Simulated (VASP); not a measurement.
# Vibrations of GeSe: a test of the settings, part 2 of 2

Aim: test the modes of GeSe against the numerical settings. The starting structure is a measured crystal structure from the Crystallography Open Database.

VASP 6.6.1.

Results so far: reference B2g (4) 213.9 cm⁻¹.

### Step 3. Modes with a 1×3×3 mesh

Level of this step: LDA; plane waves and PAW (Se, Ge_d) (VASP).

Against step 2 the input has a 1×3×3 mesh (also changed: KPAR).

INCAR reads:

```
SYSTEM = GeSe
PREC = Accurate
ENCUT = 450
EDIFF = 1E-08
NELM = 100
ISMEAR = 0
SIGMA = 0.03
LREAL = .FALSE.
ALGO = Normal
GGA = CA
NBANDS = 49
LORBIT = 11
LWAVE = .FALSE.
LCHARG = .FALSE.
IBRION = 6
NFREE = 2
POTIM = 0.015
NSW = 1
ISIF = 2
```

POSCAR reads:

```
GeSe
1.0
   10.6807626132      0.0000000000      0.0000000000
    0.0000000000      3.8395937186      0.0000000000
    0.0000000000      0.0000000000      4.1846565932
Se Ge
4 4
Direct
    0.3568728318      0.2500000000      0.0082879526
    0.6431271682      0.7500000000      0.9917120474
    0.1431271682      0.7500000000      0.5082879526
    0.8568728318      0.2500000000      0.4917120474
    0.6208639694      0.2500000000      0.3968088106
    0.3791360306      0.7500000000      0.6031911894
    0.8791360306      0.7500000000      0.8968088106
    0.1208639694      0.2500000000      0.1031911894
```

KPOINTS reads:

```
Automatic mesh
0
Gamma
1 3 3
0 0 0
```

PAW data sets: Se and Ge_d (LDA family, release 64).

Run with:

```console
mpirun -np 8 vasp_std
```

The program printed:

```text
[banner, memory and clock lines left out]
running    8 mpi-ranks, on    1 nodes
[...]
[... a notice as in an earlier step ...]

 LDA part: xc-table for (Slater(with rela. corr.)+CA(PZ))
 , standard interpolation
|                                                                             |
|           W    W    AA    RRRRR   N    N  II  N    N   GGGG   !!!           |
|           W    W   A  A   R    R  NN   N  II  NN   N  G    G  !!!           |
|           W    W  A    A  R    R  N N  N  II  N N  N  G       !!!           |
|           W WW W  AAAAAA  RRRRR   N  N N  II  N  N N  G  GGG   !            |
|           WW  WW  A    A  R   R   N   NN  II  N   NN  G    G                |
|           W    W  A    A  R    R  N    N  II  N    N   GGGG   !!!           |
|                                                                             |
|     The number of bands has been changed from the values supplied in        |
|     The orbitals not found in the WAVECAR file will be initialized with     |
[...]
DAV:   4    -0.386435703277E+02   -0.13529E+02   -0.13297E+02   544   0.642E+01
[...]
DAV:  13    -0.385253018079E+02   -0.14535E-06   -0.16998E-06   504   0.567E-03    0.190E-03
DAV:  14    -0.385253017936E+02    0.14345E-07   -0.10441E-07   456   0.176E-03    0.581E-04
DAV:  15    -0.385253017919E+02    0.17171E-08   -0.21712E-08   416   0.765E-04
   1 F= -.38525302E+02 E0= -.38525302E+02  d E =-.151500E-07
[... from here on, the cycles between the ionic steps are left out ...]
   2 F= -.38527928E+02 E0= -.38527928E+02  d E =-.117880E-07
   3 F= -.38521599E+02 E0= -.38521599E+02  d E =-.180296E-07
   4 F= -.38524908E+02 E0= -.38524908E+02  d E =-.148692E-07
   5 F= -.38524908E+02 E0= -.38524908E+02  d E =-.148697E-07
   6 F= -.38520485E+02 E0= -.38520485E+02  d E =-.240009E-07
   7 F= -.38529039E+02 E0= -.38529039E+02  d E =-.921867E-08
   8 F= -.38528031E+02 E0= -.38528031E+02  d E =-.605347E-08
   9 F= -.38521484E+02 E0= -.38521484E+02  d E =-.362947E-07
  10 F= -.38525033E+02 E0= -.38525033E+02  d E =-.150064E-07
  11 F= -.38525033E+02 E0= -.38525033E+02  d E =-.150070E-07
  12 F= -.38522388E+02 E0= -.38522388E+02  d E =-.313783E-07
  13 F= -.38527287E+02 E0= -.38527287E+02  d E =-.713763E-08
 Finite differences progress:
  Degree of freedom:   6/  6
  Displacement:        2/  2
  Total:              12/ 12
```

The job ended after 57 s (8 MPI ranks of AMD EPYC 7R43, shared host; peak memory 0.94 GiB).

From OUTCAR (step 3):

```text
  Total        2.5236279      2.1246387     -1.1607446      0.0000000      0.0000000     -0.0374768
  in kB       23.5607192     19.8357354    -10.8367709      0.0000000      0.0000000     -0.3498855
  external PRESSURE =      10.8532279 kB  Pullay stress =       0.0000000 kB

 POSITION                                       TOTAL-FORCE (eV/Angst)
 -----------------------------------------------------------------------------------
      3.81167      0.95990      0.03468         0.212845      0.000000     -0.285945
      6.86909      2.87970      4.14997        -0.204156      0.000000      0.233077
      1.52871      2.87970      2.12701        -0.211927      0.000000     -0.283518
      9.15206      0.95990      2.05765         0.212351      0.000000      0.288283
      6.63130      0.95990      1.64551         0.205655      0.000000     -0.101045
      4.04946      2.87970      2.52415        -0.213747      0.000000      0.159240
      9.38984      2.87970      3.75284        -0.218381      0.000000     -0.174077
      1.29092      0.95990      0.43182         0.217360      0.000000      0.163986
 -----------------------------------------------------------------------------------
    total drift:                                0.000259      0.000000     -0.000506

  FREE ENERGIE OF THE ION-ELECTRON SYSTEM (eV)
  ---------------------------------------------------
  free  energy   TOTEN  =       -38.5272870741 eV

  energy  without entropy=      -38.5272870670  energy(sigma->0) =      -38.52728707

[... 1 part as in an earlier step ...]

[... 2 further parts left out ...]
[key lines of the parts left out:]
E-fermi :   5.2335
```

The last energy, forces and stress in OUTCAR belong to the last displaced cell, not to that of POSCAR.

With a 1×3×3 mesh the compared modes are at the top B2g (4) 203.5, Ag (4) 183.4 cm⁻¹, at the bottom B1u (1) 52.1, Ag (1) 44.8 cm⁻¹, with 15 more of the listed ones between; the largest shift among the levels compared is -29.3 cm⁻¹, in B2u, from the reference.

### Step 4. Modes with a cutoff of 310 eV

Against step 2 the input has ENCUT = 310.

INCAR: that of step 3 with these lines changed.

```diff
@@ -2,3 +2,3 @@
 PREC = Accurate
-ENCUT = 450
+ENCUT = 310
 EDIFF = 1E-08
@@ -14,2 +14,3 @@
 LCHARG = .FALSE.
+KPAR = 8
 IBRION = 6
```

POSCAR is that of step 3.

KPOINTS reads:

```
Automatic mesh
0
Gamma
2 6 6
0 0 0
```

Run with:

```console
mpirun -np 8 vasp_std
```

The program printed:

```text
[banner, memory and clock lines left out]
running    8 mpi-ranks, on    1 nodes
[...]
[... a notice as in an earlier step ...]

 LDA part: xc-table for (Slater(with rela. corr.)+CA(PZ))
 , standard interpolation
 POSCAR, INCAR and KPOINTS ok, starting setup
[...]
entering main loop
       N       E                     dE             d eps       ncg     rms          rms(c)
DAV:   1     0.731935363577E+03    0.73194E+03   -0.27818E+04  3957   0.263E+03
DAV:   2     0.951092012771E+02   -0.63683E+03   -0.61082E+03  3160   0.727E+02
DAV:   3    -0.312892630897E+02   -0.12640E+03   -0.12175E+03  3696   0.186E+02
DAV:   4    -0.393095768964E+02   -0.80203E+01   -0.79113E+01  3696   0.530E+01
[...]
DAV:  12    -0.391267140490E+02    0.14461E-05   -0.53283E-06  4004   0.125E-02    0.350E-03
DAV:  13    -0.391267141074E+02   -0.58360E-07   -0.63387E-07  3470   0.359E-03    0.104E-03
DAV:  14    -0.391267141026E+02    0.47694E-08   -0.57328E-08  3073   0.101E-03
   1 F= -.39126714E+02 E0= -.39126714E+02  d E =-.860983E-11
[... from here on, the cycles between the ionic steps are left out ...]
   2 F= -.39126105E+02 E0= -.39126105E+02  d E =-.216318E-10
   3 F= -.39126029E+02 E0= -.39126029E+02  d E =-.673393E-11
   4 F= -.39126235E+02 E0= -.39126235E+02  d E =-.841752E-11
   5 F= -.39126235E+02 E0= -.39126235E+02  d E =-.887152E-11
   6 F= -.39126087E+02 E0= -.39126087E+02  d E =-.152566E-10
   7 F= -.39126060E+02 E0= -.39126060E+02  d E =-.124846E-10
   8 F= -.39126104E+02 E0= -.39126104E+02  d E =-.618494E-11
   9 F= -.39126179E+02 E0= -.39126179E+02  d E =-.239109E-10
  10 F= -.39126385E+02 E0= -.39126385E+02  d E =-.878525E-11
  11 F= -.39126385E+02 E0= -.39126385E+02  d E =-.920583E-11
  12 F= -.39126153E+02 E0= -.39126153E+02  d E =-.192009E-10
  13 F= -.39126176E+02 E0= -.39126176E+02  d E =-.101597E-10
 Finite differences progress:
  Degree of freedom:   6/  6
  Displacement:        2/  2
  Total:              12/ 12
```

Wall time 2.8 min (8 MPI ranks); peak memory 2.9 GiB; 22 min of CPU time.

From OUTCAR (step 4):

```text
  Total       -0.1779879     -0.1376139     -0.0873453      0.0000000      0.0000000     -0.0328755
  in kB       -1.6617042     -1.2847706     -0.8154606      0.0000000      0.0000000     -0.3069269
  external PRESSURE =      -1.2539785 kB  Pullay stress =       0.0000000 kB

 POSITION                                       TOTAL-FORCE (eV/Angst)
 -----------------------------------------------------------------------------------
      3.81167      0.95990      0.03468         0.003332      0.000000     -0.000429
      6.86909      2.87970      4.14997         0.004684      0.000000     -0.062746
      1.52871      2.87970      2.12701        -0.003331      0.000000      0.000696
      9.15206      0.95990      2.05765         0.003996      0.000000     -0.000217
      6.63130      0.95990      1.64551        -0.015001      0.000000      0.073685
      4.04946      2.87970      2.52415         0.005194      0.000000     -0.003072
      9.38984      2.87970      3.75284         0.004564      0.000000     -0.011724
      1.29092      0.95990      0.43182        -0.003438      0.000000      0.003806
 -----------------------------------------------------------------------------------
    total drift:                               -0.000149      0.000000      0.002248

  FREE ENERGIE OF THE ION-ELECTRON SYSTEM (eV)
  ---------------------------------------------------
  free  energy   TOTEN  =       -39.1261756464 eV

  energy  without entropy=      -39.1261756464  energy(sigma->0) =      -39.12617565

[... 1 part as in an earlier step ...]

[... 2 further parts left out ...]
[key lines of the parts left out:]
E-fermi :   5.2272
```

With a cutoff of 310 eV the compared modes are at the top B2g (4) 214.3, B3u (3) 191.7 cm⁻¹, at the bottom Ag (1) 41.5, B3g (1) 35.2 cm⁻¹, with 15 more of the listed ones between; the largest shift among the levels compared is +2.0 cm⁻¹, in Ag (1), from the reference.

### Step 5. Modes with a 4×8×6 mesh

Against step 2 the input has a 4×8×6 mesh.

INCAR: that of step 4 with these lines changed.

```diff
@@ -2,3 +2,3 @@
 PREC = Accurate
-ENCUT = 310
+ENCUT = 450
 EDIFF = 1E-08
```

POSCAR is that of step 4.

KPOINTS reads:

```
Automatic mesh
0
Gamma
4 8 6
0 0 0
```

Run with:

```console
mpirun -np 8 vasp_std
```

The program printed:

```text
[... set-up lines as in an earlier step ...]
 entering main loop
       N       E                     dE             d eps       ncg     rms          rms(c)
DAV:   1     0.869373404916E+03    0.86937E+03   -0.33779E+04  7344   0.325E+03
DAV:   2     0.129862164519E+03   -0.73951E+03   -0.70944E+03  5880   0.890E+02
DAV:   3    -0.268790203923E+02   -0.15674E+03   -0.14961E+03  6753   0.215E+02
DAV:   4    -0.391787668971E+02   -0.12300E+02   -0.12067E+02  7022   0.665E+01
[...]
DAV:  12    -0.391720385973E+02    0.21345E-05   -0.75979E-06  7602   0.151E-02    0.339E-03
DAV:  13    -0.391720386663E+02   -0.69031E-07   -0.83835E-07  6640   0.472E-03    0.891E-04
DAV:  14    -0.391720386600E+02    0.63501E-08   -0.69417E-08  5794   0.120E-03
   1 F= -.39172039E+02 E0= -.39172039E+02  d E =-.828208E-11
[... from here on, the cycles between the ionic steps are left out ...]
   2 F= -.39171526E+02 E0= -.39171526E+02  d E =-.868476E-11
   3 F= -.39171223E+02 E0= -.39171223E+02  d E =-.142777E-11
   4 F= -.39171554E+02 E0= -.39171554E+02  d E =-.190127E-11
   5 F= -.39171554E+02 E0= -.39171554E+02  d E =-.184668E-11
   6 F= -.39171853E+02 E0= -.39171853E+02  d E =-.120412E-10
   7 F= -.39170936E+02 E0= -.39170936E+02  d E =-.921318E-12
   8 F= -.39171036E+02 E0= -.39171036E+02  d E =-.542566E-12
   9 F= -.39171901E+02 E0= -.39171901E+02  d E =-.518501E-11
  10 F= -.39171708E+02 E0= -.39171708E+02  d E =-.159547E-11
  11 F= -.39171708E+02 E0= -.39171708E+02  d E =-.271937E-11
  12 F= -.39171878E+02 E0= -.39171878E+02  d E =-.368611E-11
  13 F= -.39171118E+02 E0= -.39171118E+02  d E =-.648085E-11
 Finite differences progress:
  Degree of freedom:   6/  6
  Displacement:        2/  2
  Total:              12/ 12
```

Elapsed: 13 min, on 8 MPI ranks; peak memory 7.2 GiB; 1.8 h of CPU time.

From OUTCAR (step 5):

```text
  Total       -0.3825779      0.0075528      0.1265934      0.0000000      0.0000000     -0.0314425
  in kB       -3.5717671      0.0705132      1.1818827      0.0000000      0.0000000     -0.2935492
  external PRESSURE =      -0.7731237 kB  Pullay stress =       0.0000000 kB

 POSITION                                       TOTAL-FORCE (eV/Angst)
 -----------------------------------------------------------------------------------
      3.81167      0.95990      0.03468         0.010927      0.000000      0.029494
      6.86909      2.87970      4.14997        -0.002414      0.000000     -0.092025
      1.52871      2.87970      2.12701        -0.010407      0.000000      0.030325
      9.15206      0.95990      2.05765         0.010699      0.000000     -0.029965
      6.63130      0.95990      1.64551        -0.040553      0.000000      0.097893
      4.04946      2.87970      2.52415         0.031075      0.000000     -0.029476
      9.38984      2.87970      3.75284         0.030661      0.000000      0.015848
      1.29092      0.95990      0.43182        -0.029988      0.000000     -0.022095
 -----------------------------------------------------------------------------------
    total drift:                                0.000235      0.000000     -0.000486

  FREE ENERGIE OF THE ION-ELECTRON SYSTEM (eV)
  ---------------------------------------------------
  free  energy   TOTEN  =       -39.1711176532 eV

  energy  without entropy=      -39.1711176532  energy(sigma->0) =      -39.17111765

[... 1 part as in an earlier step ...]

[... 2 further parts left out ...]
[key lines of the parts left out:]
E-fermi :   5.2411
```

With a 4×8×6 mesh the compared modes are at the top B2g (4) 213.1, B3u (3) 191.1 cm⁻¹, at the bottom Ag (1) 40.4, B3g (1) 34.3 cm⁻¹, with 15 more of the listed ones between; the largest shift among the levels compared is +6.5 cm⁻¹, in B1u (1), from the reference.

### Step 6. All runs side by side

```csv
run,B2g (4),B3u (3),B2g (3),Ag (4),B2g (1),Ag (2),Ag (1),B3g (1),core minutes
reference,213.9,191.2,188.9,184.1,71.6,68.6,39.5,35.3,43.5
a 1×3×3 mesh,203.5,180.0,171.9,183.4,60.9,61.0,44.8,52.2,7.6
a cutoff of 310 eV,214.3,191.7,189.2,184.7,72.6,69.6,41.5,35.2,22.0
a 4×8×6 mesh,213.1,191.1,189.8,184.3,72.5,69.5,40.4,34.3,105.0
```

Modes are in cm⁻¹, degenerate ones as one, matched between runs by symmetry and order. A number in brackets counts the listed modes of one symmetry from the lowest. The symmetry labels come from an automatic analysis and can be wrong where levels nearly coincide. Levels within 1 cm⁻¹ of another in the first run are left out, since their labels are uncertain. Between the highest four and the lowest four, 11 more are left out. Core minutes are wall time times ranks of the run shown, on a shared host.

### Step 7. Results

| Quantity | Value |
| --- | --- |
| B2g (4), reference | 213.9 cm⁻¹ |
| B3g (1), reference | 35.3 cm⁻¹ |
| B2g (4), a 1×3×3 mesh | 203.5 cm⁻¹ |
| B3g (1), a 1×3×3 mesh | 52.2 cm⁻¹ |
| B2g (4), a cutoff of 310 eV | 214.3 cm⁻¹ |
| B3g (1), a cutoff of 310 eV | 35.2 cm⁻¹ |
| B2g (4), a 4×8×6 mesh | 213.1 cm⁻¹ |
| B3g (1), a 4×8×6 mesh | 34.3 cm⁻¹ |

The largest change comes with a 1×3×3 mesh: -29.3 cm⁻¹ in B2u. On finer settings the modes change by up to +6.5 cm⁻¹ in B1u (1) with a 4×8×6 mesh, not denser along every axis. So the reference isn't converged for B1u (1). Other changes move the modes by more: -29.3 cm⁻¹ in B2u with a 1×3×3 mesh. The frequencies are harmonic, and the splitting of polar modes by their long-range field is left out. Further runs on this material are not shown.

[Lines on the potential files, build, host, timing and source positions are cut from VASP's logs without a mark.]

[Logs are printed without paths, hosts, clocks, repeated set-up lines and the standing remarks that a program may print on its own settings, such as how far it seeks lower states.]

[Hosts, paths, dates, database ids (printed as entryN), source tags and the programs' standing remarks are cut or masked in the printed files.]
